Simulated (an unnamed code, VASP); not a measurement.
SrAl2H2: VASP beside the unnamed code

INCAR

```
SYSTEM = SrAl2H2
ALGO     = Normal         ! electronic algorithm
EDIFF    = 1E-7           ! SCF threshold, eV
EDIFFG   = -0.005         ! ionic threshold
ENCUT    = 600            ! plane-wave cutoff, eV
GGA      = PS             ! functional
IBRION   = 2              ! ionic algorithm
ISIF     = 3              ! what is computed and relaxed
ISMEAR   = 0              ! smearing method
LASPH    = .True.         ! aspherical terms in the spheres
LCHARG   = .False.        ! write CHGCAR
LREAL    = .False.        ! projectors in reciprocal space
LWAVE    = .False.        ! write WAVECAR
NELM     = 100            ! most SCF steps
NSW      = 70             ! ionic steps
PREC     = Accurate       ! precision mode
SIGMA    = 0.1            ! smearing width, eV
```

Contents of KPOINTS:

```
k-points
0
Gamma
  9 9 8
  0 0 0
```

POSCAR

```
SrAl2H2
1.0
    4.5361444012      0.0000000000      0.0000000000
   -2.2680722006      3.9284162867      0.0000000000
    0.0000000000      0.0000000000      4.7070805558
Sr Al H
1 2 2
Direct
    0.0000000000      0.0000000000      0.0000000000
    0.3333333333      0.6666666667      0.4617052440
    0.6666666667      0.3333333333      0.5382947560
    0.3333333333      0.6666666667      0.0965316355
    0.6666666667      0.3333333333      0.9034683645
```

Input for the unnamed code:

```yaml
crystal:
  lattice:
    - [4.5361444012, 0.0, 0.0]
    - [-2.2680722006, 3.9284162867, 0.0]
    - [0.0, 0.0, 4.7070805558]
  atoms:
    - { symbol: Sr, position: [0.0, 0.0, 0.0] }
    - { symbol: Al, position: [0.3333333333, 0.6666666667, 0.461705244] }
    - { symbol: Al, position: [0.6666666667, 0.3333333333, 0.538294756] }
    - { symbol: H, position: [0.3333333333, 0.6666666667, 0.0965316355] }
    - { symbol: H, position: [0.6666666667, 0.3333333333, 0.9034683645] }
basis:
  ecutwfc: 420
kpoints:
  mp_grid: { grid: [9, 9, 8] }
hamiltonian:
  xc: pbesol
scf:
  occupations: { method: gaussian, width: 0.1 }
output:
  forces: true
  stress: true
  eigenvalues: true
relax:
  adjacent_minimum: "off"
  f_tol: 0.005
  max_steps: 50
  cell: { stress_tol: 0.05 }
```

Alike in both runs: task relaxation of cell and atoms; functional PBEsol; k mesh 9 × 9 × 8; occupations gaussian, width 0.1 eV; no spin polarisation.

|  | VASP | unnamed code |
| --- | --- | --- |
| version | VASP 6.6.1 | unnamed code |
| potentials or method | VASP PAW PBE potentials, release 64 (Sr_sv, Al, H) | scalar-relativistic, plane waves, PAW |
| plane-wave cutoff (eV) | 600 | 420 |
| valence electrons in the cell | 18 | 18 |

The unnamed code gave:

| Quantity | Value |
| --- | --- |
| gap on the k mesh at the Fermi level, each at its own relaxed structure (eV) | none |
| relaxed volume (Å³/atom) | 15.97 |
| relaxed cell length with the largest relative difference (Å) | 4.545 |
| energy change over the relaxation (meV/atom) | -5 |

Task: Estimate VASP's values.

Result: gap on the k mesh at the Fermi level, each at its own relaxed structure (eV): none; relaxed volume (Å³/atom): 16.03; relaxed cell length with the largest relative difference (Å): 4.554; energy change over the relaxation (meV/atom): -4.

A gap of «none» marks a metal or a gap that the smearing closes.

Caveats: the PAW data sets were made with another functional, which shifts forces and pressure a little (VASP).
